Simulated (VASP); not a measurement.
# GaFe3 (Fm-3m) in VASP: notebook

GaFe3 is run at these levels: PBEsol; tasks: single point.

Everything below comes from runs of VASP 6.6.1. Logs are shortened: lines on timing, memory, paths and dates and some standing lists are left out, and cuts for length are marked.

## Step 1: The cell of the first run

The structure is cubic, space group Fm-3m (No. 225). The conventional cell has a = 5.369 Å, b = 5.369 Å, c = 5.369 Å, α = 90.00°, β = 90.00°, γ = 90.00°. Within 3.1 Å of Ga (site symmetry m-3m) lie 14 Fe at 2.32 to 2.68 Å. Within 3.1 Å of Fe (site symmetry m-3m) lie 8 Fe at 2.32 Å and 6 Ga at 2.68 Å. Within 3.1 Å of Fe (site symmetry -43m) lie 10 Fe at 2.32 to 2.68 Å and 4 Ga at 2.32 Å.

## Step 2: Single point, PBEsol (9.67 Å³/atom)

INCAR reads:

```
SYSTEM = GaFe3
  PREC = Accurate
  ENCUT = 520
  EDIFF = 1E-6
  ISMEAR = -1
  SIGMA = 0.03
  LREAL = .False.
  LASPH = .True.
  NELM = 100
  ALGO = Normal
  ISIF = 2
  LWAVE = .False.
  LCHARG = .False.
  GGA = PS
  NBANDS = 26
```

KPOINTS reads:

```
regular mesh
0
Gamma
  8 8 8
  0 0 0
```

POSCAR reads:

```
GaFe3
1.0
    0.0000000000      2.6843180844      2.6843180844
    2.6843180844      0.0000000000      2.6843180844
    2.6843180844      2.6843180844      0.0000000000
Ga Fe
1 3
Direct
    0.0000000000      0.0000000000      0.0000000000
    0.5000000000      0.5000000000      0.5000000000
    0.7500000000      0.7500000000      0.7500000000
    0.2500000000      0.2500000000      0.2500000000
```

Potentials or basis: VASP PAW PBE potentials, release 64 (Ga_d, Fe).

The run is started by

```console
> cat potpaw_PBE.64/Ga_d/POTCAR potpaw_PBE.64/Fe/POTCAR > POTCAR
> mpirun -np 1 vasp_std > vasp.out
```

OUTCAR:

```text
SYSTEM = GaFe3
   PREC = Accurate
   ENCUT = 520
   EDIFF = 1E-6
   ISMEAR = -1
   LREAL = .False.
   LASPH = .True.
   NELM = 100
   ISIF = 2
   GGA = PS

 ion  position               nearest neighbor table
   1  0.000  0.000  0.000-   3 2.32   3 2.32   3 2.32   4 2.32   4 2.32   4 2.32   4 2.32   3 2.32
                             2 2.68   2 2.68   2 2.68   2 2.68   2 2.68   2 2.68
   2  0.500  0.500  0.500-   4 2.32   4 2.32   4 2.32   3 2.32   3 2.32   3 2.32   4 2.32   3 2.32
                             1 2.68   1 2.68   1 2.68   1 2.68   1 2.68   1 2.68
   3  0.750  0.750  0.750-   2 2.32   2 2.32   2 2.32   1 2.32   1 2.32   1 2.32   2 2.32   1 2.32
                             4 2.68   4 2.68   4 2.68   4 2.68   4 2.68   4 2.68
   4  0.250  0.250  0.250-   1 2.32   1 2.32   1 2.32   2 2.32   2 2.32   2 2.32   2 2.32   1 2.32
                             3 2.68   3 2.68   3 2.68   3 2.68   3 2.68   3 2.68

  LATTYP: Found a face centered cubic cell.
 ALAT       =     5.3686361688

  Lattice vectors:

 A1 = (   0.0000000000,   2.6843180844,   2.6843180844)
 A2 = (   2.6843180844,   0.0000000000,   2.6843180844)
 A3 = (   2.6843180844,   2.6843180844,   0.0000000000)

Analysis of symmetry for initial positions (statically):
=====================================================================
 Subroutine PRICEL returns:
 Original cell was already a primitive cell.

 Routine SETGRP: Setting up the symmetry group for a
 face centered cubic supercell.

 Subroutine GETGRP returns: Found 48 space group operations
 (whereof 48 operations were pure point group operations)
 out of a pool of 48 trial point group operations.

The static configuration has the point symmetry O_h .

Analysis of symmetry for dynamics (positions and initial velocities):
=====================================================================
 Subroutine PRICEL returns:
 Original cell was already a primitive cell.

 Routine SETGRP: Setting up the symmetry group for a
 face centered cubic supercell.

 Subroutine GETGRP returns: Found 48 space group operations
 (whereof 48 operations were pure point group operations)
 out of a pool of 48 trial point group operations.

The dynamic configuration has the point symmetry O_h .

 Subroutine INISYM returns: Found 48 space group operations
 (whereof 48 operations are pure point group operations),
 and found     1 'primitive' translations

----------------------------------------------------------------------------------------

                                     Primitive cell

  volume of cell :      38.6840

  direct lattice vectors                    reciprocal lattice vectors
     0.000000000  2.684318084  2.684318084    -0.186267046  0.186267046  0.186267046
     2.684318084  0.000000000  2.684318084     0.186267046 -0.186267046  0.186267046
     2.684318084  2.684318084  0.000000000     0.186267046  0.186267046 -0.186267046

  length of vectors
     3.796199041  3.796199041  3.796199041     0.322623987  0.322623987  0.322623987

  position of ions in fractional coordinates (direct lattice)
     0.000000000  0.000000000  0.000000000
     0.500000000  0.500000000  0.500000000
     0.750000000  0.750000000  0.750000000
     0.250000000  0.250000000  0.250000000

  ion indices of the primitive-cell ions
   primitive index   ion index
                 1           1
                 2           2
                 3           3
                 4           4

----------------------------------------------------------------------------------------

 KPOINTS: regular mesh

Automatic generation of k-mesh.
 Grid dimensions read from file:
 generate k-points for:    8    8    8

 Generating k-lattice:

  Cartesian coordinates                     Fractional coordinates (reciprocal lattice)
    -0.023283381  0.023283381  0.023283381     0.125000000  0.000000000  0.000000000
     0.023283381 -0.023283381  0.023283381     0.000000000  0.125000000  0.000000000
     0.023283381  0.023283381 -0.023283381     0.000000000  0.000000000  0.125000000

  Length of vectors
     0.040327998  0.040327998  0.040327998

  Shift w.r.t. Gamma in fractional coordinates (k-lattice)
     0.000000000  0.000000000  0.000000000

 Subroutine IBZKPT returns following result:
 ===========================================

 Found     29 irreducible k-points:

 Following reciprocal coordinates:
            Coordinates               Weight
  0.000000  0.000000  0.000000      1.000000
  0.125000  0.000000  0.000000      8.000000
  0.250000  0.000000  0.000000      8.000000
  0.375000  0.000000  0.000000      8.000000
  0.500000  0.000000  0.000000      4.000000
  0.125000  0.125000  0.000000      6.000000
[... 16 lines left out ...]
  0.500000  0.250000  0.125000     48.000000
 -0.375000  0.250000  0.125000     24.000000
 [... further k-points ...]
   k-points           NKPTS =     29   k-points in BZ     NKDIM =     29   number of bands    NBANDS=     26
   number of dos      NEDOS =    301   number of ions     NIONS =      4
   total plane-waves  NPLWV =  21952
   dimension x,y,z NGX =    28 NGY =   28 NGZ =   28
   dimension x,y,z NGXF=    56 NGYF=   56 NGZF=   56
   ions per type =               1   3
   NGX,Y,Z   is equivalent  to a cutoff of  12.26, 12.26, 12.26 a.u.
   NGXF,Y,Z  is equivalent  to a cutoff of  24.52, 24.52, 24.52 a.u.
 SYSTEM =  GaFe3
   PREC   = accura    normal or accurate (medium, high low for compatibility)
   ISTART =      0    job   : 0-new  1-cont  2-samecut
   ICHARG =      2    charge: 1-file 2-atom 10-const
   ISPIN  =      1    spin polarized calculation?
   LNONCOLLINEAR =      F non collinear calculations
   LSORBIT =      F    spin-orbit coupling
   LASPH  =      T    aspherical Exc in radial PAW
   ENCUT  =  520.0 eV  38.22 Ry    6.18 a.u.   7.06  7.06  7.06*2*pi/ulx,y,z
   NELM   =    100;   NELMIN=  2; NELMDL= -5     # of ELM steps
   EDIFF  = 0.1E-05   stopping-criterion for ELM
   LREAL  =      F    real-space projection
   EDIFFG = 0.1E-04   stopping-criterion for IOM
   NSW    =      0    number of steps for IOM
   IBRION =     -1    ionic relax: 0-MD 1-quasi-New 2-CG
   NFREE  =      0    steps in history (QN), initial steepest desc. (CG)
   ISIF   =      2    stress and relaxation
   ISYM   =      2    0-nonsym 1-usesym 2-fastsym
   POTIM  = 0.5000    time-step for ionic-motion
   TEBEG  =    0.0;   TEEND  =   0.0 temperature during run
   PSTRESS=    0.0 pullay stress
   NELECT =      37.0000    total number of electrons
   NUPDOWN=      -1.0000    fix difference up-down
   EMIN   =  10.00;   EMAX   =-10.00  energy-range for DOS
   EFERMI =   0.00;   METHOD = LEGACY
   ISMEAR =    -1;   SIGMA  =   0.03  broadening in eV -4-tet -1-fermi 0-gaus
   EFERMI_NEDOS =   21; number of points for ismear=-14 and -15
   IALGO  =     38    algorithm
   IMIX   =      4    mixing-type and parameters
     AMIX     =   0.40;   BMIX     =  1.00
     AMIX_MAG =   1.60;   BMIX_MAG =  1.00
  volume/ion in A,a.u.               =       9.67        65.26
  Fermi-wavevector in a.u.,A,eV,Ry     =   1.612989  3.048107 35.398737  2.601734
  Thomas-Fermi vector in A             =   2.708131
   LORBIT       =      0    0 simple, 1 ext, 2 COOP (PROOUT), +10 PAW based schemes
   GGA     = PS    functional components
   LHFCALC =     F    Hartree Fock is set to
   AEXX    =    0.0000 exact exchange contribution
   IVDW    =     0    specifies the selected vdW correction
   LEPSILON=     F    determine dielectric tensor
   LRPA    =     F    only Hartree local field effects (RPA)
 non-spin polarized calculation
  energy-cutoff  :      520.00
  volume of cell :       38.68
 maximum number of plane-waves:      1056
   NGX = 15   NGY = 15   NGZ = 15

 number of electron      37.0000012 magnetization

 Free energy of the ion-electron system (eV)
  ---------------------------------------------------
  ext. energy  EPLUGINS =         0.00000000
  ---------------------------------------------------
  free energy    TOTEN  =       -29.28757828 eV

  energy without entropy =      -29.26421915  energy(sigma->0) =      -29.27589871

 E-fermi :   8.8422     XC(G=0): -14.4299

 val. band max:        8.8387552179   @ k =   0.3750   0.0000   0.0000
 cond. band min:       8.8441767822   @ k =  -0.2500   0.5000   0.2500
 fundamental gap:      0.0054215643
 Fermi energy:         8.8421568957

 k-point     1 :       0.0000    0.0000    0.0000
  band No.  band energies     occupation
      1      -5.8444      2.00000
      2      -5.8444      2.00000
      3      -5.8444      2.00000
      4      -5.8107      2.00000
      5      -5.8107      2.00000
      6      -2.9083      2.00000
[... 18 lines left out ...]
     25      15.8182      0.00000
     26      16.7176      0.00000

 k-point     2 :       0.1250    0.0000    0.0000
  band No.  band energies     occupation
      1      -5.8471      2.00000
      2      -5.8420      2.00000
      3      -5.8420      2.00000
      4      -5.8041      2.00000
      5      -5.8041      2.00000
      6      -2.6501      2.00000
[... 18 lines left out ...]
     25      15.8798      0.00000
     26      16.9197      0.00000

 k-point     3 :       0.2500    0.0000    0.0000
  band No.  band energies     occupation
      1      -5.8545      2.00000
      2      -5.8375      2.00000
      3      -5.8375      2.00000
      4      -5.7869      2.00000
      5      -5.7869      2.00000
      6      -1.9043      2.00000
[... 572 lines left out ...]
 k-point    23 :       0.5000    0.2500    0.1250
  band No.  band energies     occupation
      1      -5.8651      2.00000
      2      -5.8380      2.00000
      3      -5.8212      2.00000
      4      -5.7888      2.00000
      5      -5.7595      2.00000
      6      -0.3136      2.00000
[... 18 lines left out ...]
     25      16.4890      0.00000
     26      17.4766      0.00000

 k-point    24 :      -0.3750    0.2500    0.1250
  band No.  band energies     occupation
      1      -5.8595      2.00000
      2      -5.8452      2.00000
      3      -5.8192      2.00000
      4      -5.7859      2.00000
      5      -5.7549      2.00000
      6       0.3318      2.00000
[... 18 lines left out ...]
     25      16.4246      0.00000
     26      17.4185      0.00000

 [... further k-points ...]

------------------------ aborting loop because EDIFF is reached ----------------------------------------

  FORCE on cell =-STRESS in cart. coord.  units (eV):
  Direction    XX          YY          ZZ          XY          YZ          ZX
  --------------------------------------------------------------------------------------
  -------------------------------------------------------------------------------------
  Total        8.4526199      8.4526199      8.4526199     -0.0000000     -0.0000000      0.0000000
  in kB      350.0821735    350.0821735    350.0821735     -0.0000000     -0.0000000      0.0000000
  external PRESSURE =     350.0821735 kB  Pullay stress =       0.0000000 kB

 VOLUME and BASIS-vectors are now :
 -----------------------------------------------------------------------------
  energy-cutoff  :      520.00
  volume of cell :       38.68
      direct lattice vectors                 reciprocal lattice vectors
     0.000000000  2.684318084  2.684318084    -0.186267046  0.186267046  0.186267046
     2.684318084  0.000000000  2.684318084     0.186267046 -0.186267046  0.186267046
     2.684318084  2.684318084  0.000000000     0.186267046  0.186267046 -0.186267046

 POSITION                                       TOTAL-FORCE (eV/Angst)
 -----------------------------------------------------------------------------------
      0.00000      0.00000      0.00000         0.000000     -0.000000      0.000000
      2.68432      2.68432      2.68432         0.000000     -0.000000      0.000000
      4.02648      4.02648      4.02648         0.000000      0.000000      0.000000
      1.34216      1.34216      1.34216        -0.000000     -0.000000     -0.000000
 -----------------------------------------------------------------------------------
    total drift:                                0.000000     -0.000000      0.000000

  FREE ENERGIE OF THE ION-ELECTRON SYSTEM (eV)
  ---------------------------------------------------
  free  energy   TOTEN  =       -29.2875782760 eV

  energy  without entropy=      -29.2642191461  energy(sigma->0) =      -29.27589871
```

Run time: 29 s. Hardware: 1 thread of Intel Xeon Platinum 8259CL at 2.50GHz (Skylake/Cascade Lake), shared host; peak memory 0.17 GiB.

What came out:

| Quantity | Value |
| --- | --- |
| Free energy | -29.2876 eV |
| Pressure | 35.0 GPa |
| Band gap on the k mesh | zero (an odd number of electrons rules out a gap without spin polarisation) |

Caveat: the cell stands under pressure; the PAW data sets were made with another functional, which shifts forces and pressure a little; the run has no spin polarisation.

## Step 3: Single point, PBEsol (10.40 Å³/atom)

This run uses another cell than the first one, of 10.40 Å³/atom.

INCAR reads:

```
ALGO = Normal ; EDIFF = 1E-6
ENCUT = 520 ; GGA = PS
ISIF = 2 ; ISMEAR = -1
LASPH = T ; LCHARG = F
LREAL = F ; LWAVE = F
NBANDS = 26 ; NELM = 100
PREC = Accurate ; SIGMA = 0.03
```

KPOINTS reads:

```
k-points
0
Gamma
  8 8 8
```

POSCAR reads:

```
GaFe3
1.0
    0.0000000000      2.7498149282      2.7498149282
    2.7498149282      0.0000000000      2.7498149282
    2.7498149282      2.7498149282      0.0000000000
Ga Fe
1 3
Direct
    0.0000000000      0.0000000000      0.0000000000
    0.5000000000      0.5000000000      0.5000000000
    0.7500000000      0.7500000000      0.7500000000
    0.2500000000      0.2500000000      0.2500000000
```

Potentials or basis: VASP PAW PBE potentials, release 64 (Ga_d, Fe).

The run is started by

```console
> cat potpaw_PBE.64/Ga_d/POTCAR potpaw_PBE.64/Fe/POTCAR > POTCAR
> mpirun -np 1 vasp_std > vasp.out
```

Run time: 40 s. Hardware: 1 thread of Intel Xeon Platinum 8259CL at 2.50GHz (Skylake/Cascade Lake), shared host; peak memory 0.18 GiB.

It converged, with:

```
Free energy            : -29.6797 eV
Pressure               : 9.8 GPa
Band gap on the k mesh : zero (an odd number of electrons rules out a gap without spin polarisation)
```

Levels at points of the mesh, in eV from the Fermi level:
| k point | band 14 | band 15 | band 16 | band 17 | band 18 | band 19 | band 20 | band 21 | band 22 | band 23 |
| --- | --- | --- | --- | --- | --- | --- | --- | --- | --- | --- |
| (0.00, 0.00, 0.00) | -2.45 | 0.04 | 0.04 | 0.04 | 0.08 | 0.08 | 0.35 | 0.35 | 6.20 | 6.42 |
| (0.50, 0.00, 0.00) | -2.07 | -1.21 | -1.21 | -1.00 | -0.01 | -0.01 | 0.17 | 0.17 | 0.61 | 5.65 |
| (0.50, 0.50, 0.00) | -2.04 | -1.28 | -0.96 | -0.96 | -0.33 | -0.13 | 0.01 | 0.30 | 0.56 | 0.56 |

Caveat: the cell stands under pressure; the PAW data sets were made with another functional, which shifts forces and pressure a little; the run has no spin polarisation.

[end of part 1 of 2]
